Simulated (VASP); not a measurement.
Here is a VASP 6.6.1 calculation.

INCAR

```
SYSTEM = CeTe
PREC = Accurate
ENCUT = 520
EDIFF = 1E-6
ISMEAR = 0
SIGMA = 0.1
LREAL = .False.
LASPH = .True.
NELM = 150
ALGO = Normal
ISIF = 2
LWAVE = .False.
LCHARG = .False.
ISPIN = 2
MAGMOM = 1 0
LORBIT = 11
LMAXMIX = 6
GGA = PS
```

Contents of KPOINTS:

```
Automatic mesh
0
Gamma
  7 7 7
  0 0 0
```

POSCAR

```
CeTe
4.4873
    0.000000000000      0.707106723419      0.707106723419
    0.707106723419      0.000000000000      0.707106723419
    0.707106723419      0.707106723419      0.000000000000
Ce Te
1 1
Direct
    0.0000000000      0.0000000000      0.0000000000
    0.5000000000      0.5000000000      0.5000000000
```

Potentials or basis: VASP PAW PBE potentials, release 64 (Ce, Te).

Launch:

```sh
$ cat potpaw_PBE.64/Ce/POTCAR potpaw_PBE.64/Te/POTCAR > POTCAR
$ mpirun -np 1 vasp_std > vasp.out
```

Problem. Predict the net moment.

Solution. 1.15 μB per cell.

Problem. Predict the site moments.

Solution. Ce +0.98; Te -0.02 μB.

Problem. Estimate the pressure.

Solution. -2.6 GPa.

Caveat: the magnetic or orbital state may not be the lowest; the PAW data sets were made with another functional, which shifts forces and pressure a little. The state reached can hang on the start; a lower one may exist.

The PBEsol single point behind this (2 atoms in its input) took 27 s on one MPI rank of Intel Xeon 6975P-C (Granite Rapids). The host was shared with other jobs.
